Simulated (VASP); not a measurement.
# NaNiO2: magnetic orders

Wanted: the lowest of several collinear orders of NaNiO2. The start is a cell from a database of measured crystal structures.

Main program and level: VASP 6.6.1; PBE, DFT+U (Ni d 6 eV), spin-polarised, from parallel moments; plane waves and PAW (Na_pv, Ni, O), in the first sound run; inputs show where later runs differ.

## 1. Set-up

Symmetry: C2/m, No. 12, monoclinic system. The conventional cell has a = 5.330 Å, b = 2.860 Å, c = 5.590 Å, α = 90.00°, β = 110.50°, γ = 90.00°. Nearest to Na lie 6 O at 2.29 to 2.34 Å. Nearest to Ni lie 6 O at 1.95 to 2.17 Å. O has 3 Ni at 1.95 to 2.17 Å and 3 Na at 2.29 to 2.34 Å nearest. Farther neighbours and most contacts between anions are not listed.

Structure file:

```xyz
4
Lattice="2.6650 -1.4300 0.0000 2.6650 1.4300 0.0000 -1.9577 0.0000 5.2360" Properties=species:S:1:pos:R:3 pbc="T T T"
Na    1.6862    0.0000    2.6180
Ni    0.0000    0.0000    0.0000
O    -0.0746    0.0000    4.1626
O     3.4469    0.0000    1.0734
```

## 2. Magnetic order, 4 atoms, start order ferro

Each run starts from other signs of the moments at the same geometry and cutoff; gentle mixing helps it keep them. Any wave vector in a name is a fraction of the reciprocal vectors of the first cell as typed.

INCAR

```
SYSTEM = NaNiO2
PREC = Accurate
ENCUT = 480
EDIFF = 1E-06
NELM = 150
ISMEAR = -1
SIGMA = 0.05
LREAL = .FALSE.
ALGO = Normal
GGA = PE
NBANDS = 21
ISPIN = 2
MAGMOM = 0 2 0 0
LDAU = .TRUE.
LDAUTYPE = 2
LDAUL = -1 2 -1
LDAUU = 0 6 0
LDAUJ = 0 0 0
LDAUPRINT = 1
LASPH = .TRUE.
LMAXMIX = 4
LORBIT = 11
LWAVE = .FALSE.
LCHARG = .TRUE.
KPAR = 4
AMIX = 0.2
BMIX = 1E-04
AMIX_MAG = 0.8
BMIX_MAG = 1E-04
```

POSCAR

```
NaNiO2
1.0
    2.6650000000     -1.4300000000      0.0000000000
    2.6650000000      1.4300000000      0.0000000000
   -1.9576592612      0.0000000000      5.2359975379
Na Ni O
1 1 2
Direct
    0.5000000000      0.5000000000      0.5000000000
    0.0000000000      0.0000000000      0.0000000000
    0.2780000000      0.2780000000      0.7950000000
    0.7220000000      0.7220000000      0.2050000000
```

KPOINTS

```
Automatic mesh
0
Gamma
12 12 6
0 0 0
```

Potentials, in the order of the species: Na_pv, Ni and O (PBE family, release 64).

Run with:

```console
> mpirun -np 4 vasp_std
```

The log of the run:

```text
[banner, memory and clock lines left out]
running    4 mpi-ranks, on    1 nodes
 distrk:  each k-point on    1 cores,    4 groups
 distr:  one band on    1 cores,    1 groups

 POSCAR found type information on POSCAR NaNiO
 POSCAR found :  3 types and       4 ions
 LDA part: xc-table for (Slater+PW92), standard interpolation
 POSCAR, INCAR and KPOINTS ok, starting setup
 FFT: planning ... GRIDC
 FFT: planning ... GRID_SOFT
 FFT: planning ... GRID
 WAVECAR not read
 entering main loop
       N       E                     dE             d eps       ncg     rms          rms(c)
DAV:   1     0.266759700548E+03    0.26676E+03   -0.13968E+04 20580   0.168E+03
DAV:   2     0.351789190474E+01   -0.26324E+03   -0.24527E+03 21412   0.411E+02
DAV:   3    -0.231811891873E+02   -0.26699E+02   -0.26291E+02 24123   0.139E+02
DAV:   4    -0.237570353996E+02   -0.57585E+00   -0.57500E+00 22133   0.218E+01
DAV:   5    -0.237684443399E+02   -0.11409E-01   -0.11408E-01 24527   0.300E+00    0.266E+01
DAV:   6    -0.171435126980E+02    0.66249E+01   -0.21967E+01 27633   0.819E+01    0.213E+01
DAV:   7    -0.177832986344E+02   -0.63979E+00   -0.22715E+00 22611   0.184E+01    0.130E+01
DAV:   8    -0.181913653070E+02   -0.40807E+00   -0.74609E-01 23857   0.150E+01    0.812E+00
DAV:  10    -0.186061748162E+02   -0.10617E+00   -0.92172E-02 24793   0.342E+00    0.339E+00
DAV:  11    -0.186942251066E+02   -0.88050E-01   -0.14991E-01 26663   0.108E+01    0.135E+00
DAV:  12    -0.186996050306E+02   -0.53799E-02   -0.38811E-02 22809   0.167E+00    0.101E+00
DAV:  13    -0.187038606117E+02   -0.42556E-02   -0.30953E-02 29199   0.199E+00    0.340E-01
DAV:  14    -0.187049523725E+02   -0.10918E-02   -0.31962E-03 25045   0.133E+00    0.185E-01
DAV:  15    -0.187053821437E+02   -0.42977E-03   -0.30750E-03 28499   0.445E-01    0.103E-01
DAV:  16    -0.187055456061E+02   -0.16346E-03   -0.36636E-04 25512   0.238E-01    0.628E-02
DAV:  17    -0.187056329821E+02   -0.87376E-04   -0.24184E-04 28403   0.168E-01    0.329E-02
DAV:  18    -0.187056946144E+02   -0.61632E-04   -0.23186E-04 26994   0.145E-01    0.188E-02
DAV:  19    -0.187057204205E+02   -0.25806E-04   -0.78045E-05 25009   0.741E-02    0.155E-02
DAV:  20    -0.187057435380E+02   -0.23118E-04   -0.96156E-05 23314   0.848E-02    0.111E-02
DAV:  21    -0.187057592382E+02   -0.15700E-04   -0.95956E-05 23010   0.802E-02    0.773E-03
DAV:  22    -0.187057661417E+02   -0.69035E-05   -0.31625E-05 19110   0.456E-02    0.624E-03
DAV:  23    -0.187057707120E+02   -0.45703E-05   -0.23255E-05 16681   0.409E-02    0.458E-03
DAV:  24    -0.187057745072E+02   -0.37952E-05   -0.51225E-05 17863   0.597E-02    0.312E-03
DAV:  25    -0.187057760122E+02   -0.15050E-05   -0.20808E-05 18605   0.366E-02    0.240E-03
DAV:  26    -0.187057765580E+02   -0.54578E-06   -0.18435E-06 13239   0.130E-02
   1 F= -.18705777E+02 E0= -.18705028E+02  d E =-.149766E-02  mag=     1.0000
```

Run time: 5.9 min. Hardware: 4 MPI ranks of AMD EPYC 7R13 (Zen 3), shared host; peak memory 1.5 GiB; 24 min of CPU time.

Lines that name or quote the potential files are left out of all logs, and their timing lines are given in words.

From OUTCAR (step 2):

```text
ion  position               nearest neighbor table
   1  0.500  0.500  0.500-   3 2.29   3 2.29   4 2.29   4 2.29   3 2.34   4 2.34
   2  0.000  0.000  0.000-   4 1.95   4 1.95   3 1.95   3 1.95   3 2.17   4 2.17
   3  0.278  0.278  0.795-   2 1.95   2 1.95   2 2.17   1 2.29   1 2.29   1 2.34
   4  0.722  0.722  0.205-   2 1.95   2 1.95   2 2.17   1 2.29   1 2.29   1 2.34

  LATTYP: Found a base centered monoclinic cell.
 ALAT       =     5.3300000000
 B/A-ratio  =     0.5365853659
 C/A-ratio  =     1.0487804878
 COS(beta)  =    -0.3502073813

 Subroutine GETGRP returns: Found  4 space group operations
 (whereof  4 operations were pure point group operations)

The static configuration has the point symmetry C_2h.

 Found    242 irreducible k-points:

   k-points           NKPTS =    242   k-points in BZ     NKDIM =    242   number of bands    NBANDS=     21

   dimension x,y,z NGX =    24 NGY =   24 NGZ =   40
   dimension x,y,z NGXF=    48 NGYF=   48 NGZF=   80

   ENCUT  =  480.0 eV  35.28 Ry    5.94 a.u.   5.40  5.40  9.99*2*pi/ulx,y,z

   NELECT =      29.0000    total number of electrons

 k-points in reciprocal lattice and weights: Automatic mesh
   0.00000000  0.00000000  0.00000000       0.001
   0.08333333  0.00000000  0.00000000       0.005
   0.16666667  0.00000000 -0.00000000       0.005
   0.25000000  0.00000000 -0.00000000       0.005
   0.33333333  0.00000000 -0.00000000       0.005
   0.41666667  0.00000000  0.00000000       0.005
   0.50000000  0.00000000 -0.00000000       0.002
   0.08333333  0.08333333  0.00000000       0.002
   0.16666667  0.08333333  0.00000000       0.005
[...]
-0.41666667  0.41666667  0.50000000       0.002
   0.50000000  0.50000000  0.50000000       0.001

atom =   2  type =  2  l = 2

 onsite density matrix

spin component  1

  0.9125 -0.1151  0.0000  0.0000  0.0000
 -0.1151  0.8038  0.0000  0.0000  0.0000
  0.0000  0.0000  0.9868  0.0056  0.0013
  0.0000  0.0000  0.0056  1.0103 -0.0208
  0.0000  0.0000  0.0013 -0.0208  1.0092

spin component  2

  0.7715 -0.2981  0.0000  0.0000  0.0000
 -0.2981  0.5669  0.0000  0.0000  0.0000
  0.0000  0.0000  0.9829 -0.0325  0.0304
  0.0000  0.0000 -0.0325  0.5046  0.3825
  0.0000  0.0000  0.0304  0.3825  0.6857

 occupancies and eigenvectors

  o =  0.1996  v =  0.0000  0.0000  0.0000  0.0000  0.0000  0.0000  0.0000  0.0565  0.7829 -0.6196      0.0000  0.0000  0.0000  0.0000  0.0000  0.0000  0.0000  0.0000  0.0000  0.0000
  o =  0.3541  v =  0.0000  0.0000  0.0000  0.0000  0.0000 -0.5811 -0.8138  0.0000  0.0000  0.0000      0.0000  0.0000  0.0000  0.0000  0.0000  0.0000  0.0000  0.0000  0.0000  0.0000
  o =  0.7308  v = -0.5353 -0.8447  0.0000  0.0000  0.0000  0.0000  0.0000  0.0000  0.0000  0.0000      0.0000  0.0000  0.0000  0.0000  0.0000  0.0000  0.0000  0.0000  0.0000  0.0000
  o =  0.9828  v =  0.0000  0.0000  0.7854 -0.4665 -0.4067  0.0000  0.0000  0.0000  0.0000  0.0000      0.0000  0.0000  0.0000  0.0000  0.0000  0.0000  0.0000  0.0000  0.0000  0.0000
  o =  0.9829  v =  0.0000  0.0000  0.0000  0.0000  0.0000  0.0000  0.0000 -0.8236  0.3873  0.4143      0.0000  0.0000  0.0000  0.0000  0.0000  0.0000  0.0000  0.0000  0.0000  0.0000
  o =  0.9844  v =  0.0000  0.0000  0.0000  0.0000  0.0000 -0.8138  0.5811  0.0000  0.0000  0.0000      0.0000  0.0000  0.0000  0.0000  0.0000  0.0000  0.0000  0.0000  0.0000  0.0000
  o =  0.9855  v = -0.8447  0.5353  0.0000  0.0000  0.0000  0.0000  0.0000  0.0000  0.0000  0.0000      0.0000  0.0000  0.0000  0.0000  0.0000  0.0000  0.0000  0.0000  0.0000  0.0000
  o =  0.9907  v =  0.0000  0.0000  0.0000  0.0000  0.0000  0.0000  0.0000 -0.5643 -0.4869 -0.6667      0.0000  0.0000  0.0000  0.0000  0.0000  0.0000  0.0000  0.0000  0.0000  0.0000
  o =  0.9927  v =  0.0000  0.0000  0.6150  0.5138  0.5982  0.0000  0.0000  0.0000  0.0000  0.0000      0.0000  0.0000  0.0000  0.0000  0.0000  0.0000  0.0000  0.0000  0.0000  0.0000
  o =  1.0308  v =  0.0000  0.0000 -0.0701 -0.7200  0.6904  0.0000  0.0000  0.0000  0.0000  0.0000      0.0000  0.0000  0.0000  0.0000  0.0000  0.0000  0.0000  0.0000  0.0000  0.0000

 average (electrostatic) potential at core
       1 -43.5543       2 -87.5626       3 -70.4283       4 -70.4283

 E-fermi :   3.8949

 spin component 1
 k-point     1 :       0.0000    0.0000    0.0000
  band No.  band energies     occupation
    ...
     11       1.1374      1.00000
     12       2.8457      1.00000
     13       3.0350      1.00000
     14       3.1276      1.00000
     15       3.7994      0.87094
     16       4.9043      0.00000
     17       8.5068      0.00000
     18      12.3598      0.00000
     19      14.5096      0.00000
     20      20.0607      0.00000
    ...

 k-point     2 :       0.0833    0.0000    0.0000
  band No.  band energies     occupation
    ...
     11       1.1038      1.00000
     12       2.7387      1.00000
     13       2.8905      1.00000
     14       3.1064      1.00000
     15       3.7108      0.97543
     16       4.7209      0.00000
     17       8.8808      0.00000
     18      12.6498      0.00000
     19      14.5706      0.00000
     20      19.9478      0.00000
    ...

 k-point     3 :       0.1667    0.0000   -0.0000
  band No.  band energies     occupation
    ...
     11       0.9776      1.00000
     12       2.1972      1.00000
     13       2.8425      1.00000
     14       3.0728      1.00000
     15       3.4461      0.99987
     16       4.3643      0.00008
     17       9.7849      0.00000
     18      13.3235      0.00000
     19      14.7477      0.00000
     20      18.9553      0.00000
    ...

 k-point     4 :       0.2500    0.0000   -0.0000
  band No.  band energies     occupation
    ...
     11       0.7698      1.00000
     12       1.7834      1.00000
     13       2.5046      1.00000
     14       2.7151      1.00000
     15       3.3619      0.99998
     16       4.2098      0.00184
     17      10.8938      0.00000
     18      13.9075      0.00000
     19      15.0459      0.00000
     20      17.6520      0.00000
    ...

 k-point     5 :       0.3333    0.0000   -0.0000
  band No.  band energies     occupation
    ...
     11       0.6654      1.00000
     12       1.2709      1.00000
     13       1.9774      1.00000
     14       2.3302      1.00000
     15       3.4384      0.99989
     16       4.2528      0.00078
     17      12.0230      0.00000
     18      14.0389      0.00000
     19      15.3043      0.00000
     20      16.5250      0.00000
    ...

 k-point     6 :       0.4167    0.0000    0.0000
  band No.  band energies     occupation
    ...
     11       0.4318      1.00000
     12       0.8491      1.00000
     13       1.5939      1.00000
     14       2.0465      1.00000
     15       3.4992      0.99963
     16       4.3485      0.00011
     17      13.0613      0.00000
     18      13.9030      0.00000
     19      15.2807      0.00000
     20      15.6540      0.00000
    ...

  Total       -0.0523956     -0.2459909     -0.3100720      0.0000000      0.0000000     -0.5035090
  in kB       -2.1035016     -9.8756770    -12.4483134      0.0000000      0.0000000    -20.2141359
  external PRESSURE =      -8.1424973 kB  Pullay stress =       0.0000000 kB

  energy-cutoff  :      480.00
  volume of cell :       39.91
      direct lattice vectors                 reciprocal lattice vectors
     2.665000000 -1.430000000  0.000000000     0.187617261 -0.349650350  0.070147219
     2.665000000  1.430000000  0.000000000     0.187617261  0.349650350  0.070147219
    -1.957659261  0.000000000  5.235997538     0.000000000  0.000000000  0.190985575

 POSITION                                       TOTAL-FORCE (eV/Angst)
 -----------------------------------------------------------------------------------
      1.68617      0.00000      2.61800        -0.000000     -0.000000      0.000000
      0.00000      0.00000      0.00000        -0.000000      0.000000      0.000000
     -0.07460      0.00000      4.16262         0.325927      0.000000      0.792653
      3.44694      0.00000      1.07338        -0.325927      0.000000     -0.792653
 -----------------------------------------------------------------------------------
    total drift:                                0.000000      0.000000      0.000000

  FREE ENERGIE OF THE ION-ELECTRON SYSTEM (eV)
  ---------------------------------------------------
  free  energy   TOTEN  =       -18.7057765580 eV

  energy  without entropy=      -18.7042789009  energy(sigma->0) =      -18.70502773

 total charge
# of ion       s       p       d       tot
------------------------------------------
    1        0.071   6.013   0.000   6.084
    2        0.403   0.550   8.205   9.158
    3        1.568   3.408   0.000   4.976
    4        1.568   3.408   0.000   4.976
--------------------------------------------------
tot          3.610  13.378   8.205  25.193

 magnetization (x)
# of ion       s       p       d       tot
------------------------------------------
    1        0.002  -0.000   0.000   0.002
    2        0.012   0.009   1.210   1.231
    3        0.004  -0.098   0.000  -0.094
    4        0.004  -0.098   0.000  -0.094
--------------------------------------------------
tot          0.022  -0.187   1.210   1.045

[... 6 further parts left out ...]
```

The cell holds one magnetic atom, so no antiferromagnetic order fits into it. The gap is read on the k-mesh alone, so it is an upper bound where the band edges lie off the mesh. The gap is under twice the smearing width, so the edge states are partly filled and the run can't tell a small gap from a semimetal.

This step gave:

- electronic cycles: 26
- electrons: 29
- free energy (TOTEN): -18.71 eV
- energy at zero smearing: -18.71 eV
- Fermi energy: 3.895 eV
- moment of the cell, from the last line of the log: 1 μB
- metallic: no
- gap on the k-mesh: 0.08920 eV
- least direct gap on the k-mesh: 0.5053 eV

Spin moment in the PAW sphere by atom:

```
atom  spin moment in the PAW sphere (μB)
 Na1                                0.00
 Ni2                                1.23
  O3                               -0.09
  O4                               -0.09
```

Force by atom:

```
atom  x (eV/Å)  y (eV/Å)  z (eV/Å)   size
 Na1     0.000     0.000     0.000  0.000
 Ni2     0.000     0.000     0.000  0.000
  O3     0.326     0.000     0.793  0.857
  O4    -0.326     0.000    -0.793  0.857
```

Spin density in the ac plane of the conventional cell at fractional y = 0.000, with atoms of Na and Ni and O within 0.2 Å of it.

Values in e/Å³, 15 rows by 15 columns, each cell a mean:
```
 1.7  1.0  0.1  0.0  0.0  0.0  0.0  0.0  0.0  0.0  0.0  0.0  0.0  0.3  1.3
 0.4  0.2  0.0  0.0  0.0 -0.1  0.0  0.0  0.0  0.0  0.0  0.0  0.0  0.1  0.2
 0.0  0.0  0.0  0.1 -0.1 -0.2  0.0  0.0  0.0  0.0  0.0  0.0  0.0  0.0  0.0
 0.0  0.0  0.0 -0.1 -0.1  0.0  0.0  0.0  0.0  0.0  0.0  0.0  0.0  0.0  0.0
 0.0  0.0  0.0 -0.1  0.0  0.0  0.0  0.0  0.0  0.0  0.0  0.0  0.0  0.0  0.0
 0.0  0.0  0.0  0.0  0.0  0.0  0.0  0.0  0.0  0.0  0.0  0.0  0.0  0.0  0.0
 0.0  0.0  0.0  0.0  0.0  0.0  0.0  0.0  0.0  0.0  0.0  0.0  0.0  0.0  0.0
 0.0  0.0  0.0  0.0  0.0  0.0  0.0  0.0  0.0  0.0  0.0  0.0  0.0  0.0  0.0
 0.0  0.0  0.0  0.0  0.0  0.0  0.0  0.0  0.0  0.0  0.0  0.0  0.0  0.0  0.0
 0.0  0.0  0.0  0.0  0.0  0.0  0.0  0.0  0.0  0.0  0.0  0.0  0.0  0.0  0.0
 0.0  0.0  0.0  0.0  0.0  0.0  0.0  0.0  0.0  0.0  0.0 -0.1 -0.1  0.0  0.0
 0.0  0.0  0.0  0.0  0.0  0.0  0.0  0.0  0.0  0.0 -0.1 -0.1  0.0  0.0  0.0
 0.0  0.0  0.0  0.0  0.0  0.0  0.0  0.0  0.0 -0.1 -0.1  0.1  0.0  0.0  0.1
 0.8  0.4  0.0  0.0  0.0  0.0  0.0  0.0  0.0 -0.1  0.0  0.0  0.0  0.2  0.9
 2.0  0.9  0.1  0.0  0.0  0.0  0.0  0.0  0.0  0.0  0.0  0.0  0.0  0.5  1.8
```
Columns run along a (5.3 Å), rows up along c (5.6 Å), edges of the conventional cell, whose origin can differ from the input's. Atoms in or near the plane, at fractional coordinates: Na at (0.50, 0.50), Ni at (0.00, 0.00), O at (0.28, 0.80), O at (0.72, 0.20).

Valence density in the ac plane of the conventional cell at fractional y = 0.000, with atoms of Na and Ni and O within 0.2 Å of it. It is the smooth field of the valence electrons, not physical close to the nuclei.

Ten even steps from '_' (0 e/Å³) to '@' (12 e/Å³), each cell a mean:
```
##::______________________::##
..____..::::______________..::
____..--++--__________________
____..==++::__________________
______....____________________
______________....____________
____________..++++..__________
____________==%%**..__________
____________::==..____________
______________________________
____________________::--..____
__________________..++++::____
__________________::==--..____
==--________________....____::
@@++..____________________..##
```
Columns run along a (5.3 Å), rows up along c (5.6 Å), edges of the conventional cell, whose origin can differ from the input's. Atoms in or near the plane, at fractional coordinates: Na at (0.50, 0.50), Ni at (0.00, 0.00), O at (0.28, 0.80), O at (0.72, 0.20).

The largest moment at the end is 1.23 μB, and the moments of the cell sum to 1.00 μB.

(Part 1 of 3 ends here.)

[Lines on the potential files, build, host, timing and source positions are cut from VASP's logs without a mark.]

[Logs are printed without paths, hosts, clocks, repeated set-up lines and the standing remarks that a program may print on its own settings, such as how far it seeks lower states.]

[Hosts, paths, dates, database ids (printed as entryN), source tags and the programs' standing remarks are cut or masked in the printed files.]

[Runs that stopped without an error message from VASP are left out.]

[In band tables of VASP the shares of atoms and orbitals are scaled to a sum of 1 inside the atoms' spheres.]
